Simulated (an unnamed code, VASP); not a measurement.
# Cross-check of HfO2 between VASP and the unnamed code, part 2 of 2

Wanted: the spread between two codes on one cell, functional and k mesh. The cell is taken from a series of runs on this material, whose earlier steps may have relaxed, scaled, displaced or heated it; both programs get it as it stands.

VASP 6.6.1 and the unnamed code.

So far: Starting point; the unnamed code: single point, HSE06.

### 3. VASP: single point, HSE06

Level of this step: HSE06; plane waves and PAW (Hf_pv, O) (VASP).

The same cell, functional and mesh now go to VASP, with its own data sets.

Lines of VASP's logs that name or quote its potential files are left out.

The run reads the wave functions of an earlier VASP run, which isn't shown here.

INCAR reads:

```
SYSTEM = HfO2
PREC = Accurate
ENCUT = 520
EDIFF = 1E-06
NELM = 100
ISMEAR = 0
SIGMA = 0.01
LREAL = .FALSE.
ALGO = Normal
LHFCALC = .TRUE.
AEXX = 0.25
GGA = PE
HFSCREEN = 0.208
LASPH = .TRUE.
NBANDS = 56
PRECFOCK = Fast
LORBIT = 11
LWAVE = .FALSE.
LCHARG = .FALSE.
KPAR = 8
NCORE = 2
ISIF = 2
```

POSCAR reads:

```
HfO2
1.0
    5.1691800000      0.0000000000      0.0000000000
    0.0000000000      5.2375570000      0.0000000000
   -0.8672496904      0.0000000000      5.2660058120
Hf O
4 8
Direct
    0.2755203869      0.0427917412      0.2084812431
    0.7244796131      0.5427917412      0.2915187569
    0.7244796131      0.9572082588      0.7915187569
    0.2755203869      0.4572082588      0.7084812431
    0.4497578707      0.7576359636      0.4767900798
    0.5502421293      0.2576359636      0.0232099202
    0.5502421293      0.2423640364      0.5232099202
    0.4497578707      0.7423640364      0.9767900798
    0.0682700570      0.3308605042      0.3467895950
    0.9317299430      0.8308605042      0.1532104050
    0.9317299430      0.6691394958      0.6532104050
    0.0682700570      0.1691394958      0.8467895950
```

KPOINTS reads:

```
Automatic mesh
0
Gamma
4 4 4
0 0 0
```

The projector-augmented-wave data sets are Hf_pv and O (PBE family, release 64).

Started as:

```bash
> mpirun -np 16 vasp_std
```

Numbers of over 12 decimals in the logs are rounded to 6 here.

What it wrote:

```text
[banner, memory and clock lines left out]
running   16 mpi-ranks, on    1 nodes
 distrk:  each k-point on    2 cores,    8 groups
 distr:  one band on    2 cores,    1 groups

 POSCAR found type information on POSCAR HfO
 POSCAR found :  2 types and      12 ions
 LDA part: xc-table for (Slater+PW92), standard interpolation
 found WAVECAR, reading the header
 POSCAR, INCAR and KPOINTS ok, starting setup
 FFT: planning ... GRIDC
 FFT: planning ... GRID_SOFT
 FFT: planning ... GRID
 reading WAVECAR
 the WAVECAR file was read successfully
 initial charge from wavefunction
 entering main loop
       N       E                     dE             d eps       ncg     rms          rms(c)
DAV:   1    -0.145872812620E+03   -0.14587E+03   -0.30107E+00  3488   0.864E+00    0.445E+00
DAV:   2    -0.145858853740E+03    0.13959E-01   -0.15542E-01  3768   0.200E+00    0.274E+00
DAV:   3    -0.145839616985E+03    0.19237E-01   -0.61033E-02  3776   0.105E+00    0.228E+00
DAV:   4    -0.145837529807E+03    0.20872E-02   -0.85860E-03  4064   0.426E-01    0.177E+00
DAV:   5    -0.145836467789E+03    0.10620E-02   -0.17831E-03  4104   0.205E-01    0.108E+00
DAV:   6    -0.145836281542E+03    0.18625E-03   -0.38269E-04  3936   0.970E-02    0.634E-01
DAV:   7    -0.145836225021E+03    0.56521E-04   -0.66755E-05  3872   0.457E-02    0.392E-01
DAV:   8    -0.145836215135E+03    0.98857E-05   -0.27737E-05  3936   0.244E-02    0.253E-01
DAV:   9    -0.145836214599E+03    0.53666E-06   -0.40047E-06  3432   0.107E-02
   1 F= -.14583621E+03 E0= -.14583621E+03  d E =-.110643E-24
```

OUTCAR, selected parts (step 3):

```text
ion  position               nearest neighbor table
   1  0.276  0.043  0.208-   9 2.06  10 2.08  12 2.15   5 2.16   6 2.17   7 2.27   8 2.28   3 3.35
                             4 3.44   4 3.44   2 3.48   2 3.48   3 3.50   3 3.59
   2  0.724  0.543  0.292-  10 2.06   9 2.08  11 2.15   6 2.16   5 2.17   8 2.27   7 2.28   4 3.35
                             3 3.44   3 3.44   1 3.48   1 3.48   4 3.50   4 3.59
   3  0.724  0.957  0.792-  11 2.06  12 2.08  10 2.15   7 2.16   8 2.17   5 2.27   6 2.28   1 3.35
                             2 3.44   2 3.44   4 3.48   4 3.48   1 3.50   1 3.59
   4  0.276  0.457  0.708-  12 2.06  11 2.08   9 2.15   8 2.16   7 2.17   6 2.27   5 2.28   2 3.35
                             1 3.44   1 3.44   3 3.48   3 3.48   2 3.50   2 3.59
   5  0.450  0.758  0.477-   1 2.16   2 2.17   3 2.27   4 2.28
   6  0.550  0.258  0.023-   2 2.16   1 2.17   4 2.27   3 2.28
   7  0.550  0.242  0.523-   3 2.16   4 2.17   1 2.27   2 2.28
   8  0.450  0.742  0.977-   4 2.16   3 2.17   2 2.27   1 2.28
   9  0.068  0.331  0.347-   1 2.06   2 2.08   4 2.15
  10  0.932  0.831  0.153-   2 2.06   1 2.08   3 2.15
  11  0.932  0.669  0.653-   3 2.06   4 2.08   2 2.15
  12  0.068  0.169  0.847-   4 2.06   3 2.08   1 2.15

  LATTYP: Found a simple monoclinic cell.
 ALAT       =     5.1691800000
 B/A-ratio  =     1.0132278234
 C/A-ratio  =     1.0324540836
 COS(beta)  =    -0.1624993963

 Subroutine GETGRP returns: Found  4 space group operations
 (whereof  2 operations were pure point group operations)

The static configuration has the point symmetry S_2 .
 The point group associated with its full space group is C_2h.

 Found     30 irreducible k-points:

   k-points           NKPTS =     30   k-points in BZ     NKDIM =     64   number of bands    NBANDS=     56

   dimension x,y,z NGX =    40 NGY =   40 NGZ =   40
   dimension x,y,z NGXF=    80 NGYF=   80 NGZF=   80

   ENCUT  =  520.0 eV  38.22 Ry    6.18 a.u.   9.61  9.74  9.92*2*pi/ulx,y,z

   NELECT =      88.0000    total number of electrons

 k-points in reciprocal lattice and weights: Automatic mesh
   0.00000000  0.00000000  0.00000000       0.016
   0.25000000  0.00000000 -0.00000000       0.031
   0.50000000  0.00000000 -0.00000000       0.016
   0.00000000  0.25000000  0.00000000       0.031
   0.25000000  0.25000000 -0.00000000       0.062
   0.50000000  0.25000000 -0.00000000       0.031
   0.00000000  0.50000000  0.00000000       0.016
   0.25000000  0.50000000 -0.00000000       0.031
   0.50000000  0.50000000 -0.00000000       0.016
[...]
0.25000000  0.50000000  0.50000000       0.031
   0.50000000  0.50000000  0.50000000       0.016

  exchange ACFDT corr.  =         0.00000000  see jH, gK, PRB 81, 115126

 average (electrostatic) potential at core
       1 -33.9484       2 -33.9484       3 -33.9484       4 -33.9484       5 -64.6395
       6 -64.6395       7 -64.6395       8 -64.6395       9 -64.1999      10 -64.1999
      11 -64.1999      12 -64.1999

 E-fermi :   1.8846

 k-point     1 :       0.0000    0.0000    0.0000
  band No.  band energies     occupation
    ...
     40       0.7359      2.00000
     41       1.1858      2.00000
     42       1.2502      2.00000
     43       1.5567      2.00000
     44       1.8152      2.00000
     45       7.8103      0.00000
     46       8.3531      0.00000
     47       8.4789      0.00000
     48       8.8927      0.00000
     49       9.0226      0.00000
    ...

 k-point     2 :       0.2500    0.0000   -0.0000
  band No.  band energies     occupation
    ...
     40       0.7792      2.00000
     41       1.0611      2.00000
     42       1.2153      2.00000
     43       1.2432      2.00000
     44       1.7718      2.00000
     45       7.7182      0.00000
     46       8.1161      0.00000
     47       8.4259      0.00000
     48       8.6380      0.00000
     49       9.1380      0.00000
    ...

 k-point     3 :       0.5000    0.0000   -0.0000
  band No.  band energies     occupation
    ...
     40       0.8393      2.00000
     41       1.0088      2.00000
     42       1.2082      2.00000
     43       1.3011      2.00000
     44       1.7254      2.00000
     45       7.3513      0.00000
     46       8.3940      0.00000
     47       8.4766      0.00000
     48       8.5172      0.00000
     49       9.1800      0.00000
    ...

  Total       -9.7983152    -10.1960433     -8.7502571      0.0000000      0.0000000     -1.0632923
  in kB     -110.1108810   -114.5804445    -98.3330802      0.0000000      0.0000000    -11.9489985
  external PRESSURE =    -107.6748019 kB  Pullay stress =       0.0000000 kB

  energy-cutoff  :      520.00
  volume of cell :      142.57
      direct lattice vectors                 reciprocal lattice vectors
     5.169180000  0.000000000  0.000000000     0.193454281  0.000000000  0.031859662
     0.000000000  5.237557000  0.000000000     0.000000000  0.190928710  0.000000000
    -0.867249690  0.000000000  5.266005812     0.000000000  0.000000000  0.189897246

 POSITION                                       TOTAL-FORCE (eV/Angst)
 -----------------------------------------------------------------------------------
      1.24341      0.22412      1.09786        -0.224565      0.046997     -0.170974
      3.49215      2.84290      1.53514         0.224565      0.046997      0.170974
      3.05852      5.01343      4.16814         0.224565     -0.046997      0.170974
      0.80978      2.39465      3.73087        -0.224565     -0.046997     -0.170974
      1.91138      3.96816      2.51078         0.188583     -0.004522     -0.028844
      2.82417      1.34938      0.12222        -0.188583     -0.004522      0.028844
      2.39055      1.26940      2.75523        -0.188583      0.004522      0.028844
      1.47776      3.88817      5.14378         0.188583      0.004522     -0.028844
      0.05215      1.73290      1.82620         0.071237      0.015472      0.140029
      4.68341      4.35168      0.80681        -0.071237      0.015472     -0.140029
      4.24978      3.50466      3.43981        -0.071237     -0.015472     -0.140029
     -0.38148      0.88588      4.45920         0.071237     -0.015472      0.140029
 -----------------------------------------------------------------------------------
    total drift:                               -0.000000      0.000000      0.000001

  FREE ENERGIE OF THE ION-ELECTRON SYSTEM (eV)
  ---------------------------------------------------
  free  energy   TOTEN  =      -145.8362145986 eV

  energy  without entropy=     -145.8362145986  energy(sigma->0) =     -145.83621460

 total charge
# of ion       s       p       d       tot
------------------------------------------
    1        0.311   6.615   1.343   8.269
    2        0.311   6.615   1.343   8.269
    3        0.311   6.615   1.343   8.269
    4        0.311   6.615   1.343   8.269
    5        1.560   3.559   0.000   5.118
    6        1.560   3.559   0.000   5.118
    7        1.560   3.559   0.000   5.118
    8        1.560   3.559   0.000   5.118
    9        1.564   3.572   0.000   5.136
   10        1.564   3.572   0.000   5.136
   11        1.564   3.572   0.000   5.136
   12        1.564   3.572   0.000   5.136
--------------------------------------------------
tot         13.739  54.980   5.372  74.092

[... 3 further parts left out ...]
```

Harder data sets than Hf_pv exist (the GW ones), and pressures, volumes and forces can shift noticeably with them.

### 4. Side by side

Known differences besides the potentials themselves: exact exchange at q = 0 is treated differently, which shows on coarse meshes; VASP keeps PBE cores, the unnamed code makes them for the functional; fixed occupations in the unnamed code, narrow Gaussian smearing in VASP; the data sets hold 152 valence electrons in the unnamed code (on its PAW soft_1 files) and 88 in VASP; the cutoff is 420 eV in the unnamed code and 520 eV in VASP; VASP takes a coarser grid for exact exchange (PRECFOCK = Fast). Total energies have different zeros and are not compared.

Compared:

| quantity | unnamed code | VASP | difference |
| --- | --- | --- | --- |
| gap on the k mesh (eV) | 5.637 | 5.536 | +0.101 |

A gap on the mesh is an upper bound, since the band edges may lie between its points; neither run holds spin-orbit coupling, which can move the band edges of a compound of Hf.

### 5. Outcome

```
difference in gap on the k mesh (single point, HSE06) : 0.10 eV
```

In words: The difference in gap on the k mesh is 0.10 eV (single point, HSE06), beyond the 0.08 eV picked in this series as the mark of a large difference. The data sets hold unlike numbers of valence electrons (152 in the unnamed code and 88 in VASP), so part of the differences may come from the potentials. What causes the difference of the single point, HSE06 pair stays open here. How closely two codes agree says nothing of how well the functional describes the real material.

[Lines on the potential files, build, host, timing and source positions are cut from VASP's logs without a mark.]

[Logs are printed without paths, hosts, clocks, repeated set-up lines and the standing remarks that a program may print on its own settings, such as how far it seeks lower states.]

[Hosts, paths, dates, database ids (printed as entryN), source tags and the programs' standing remarks are cut or masked in the printed files.]

[VASP runs that did not converge can be left out without a line of their own.]
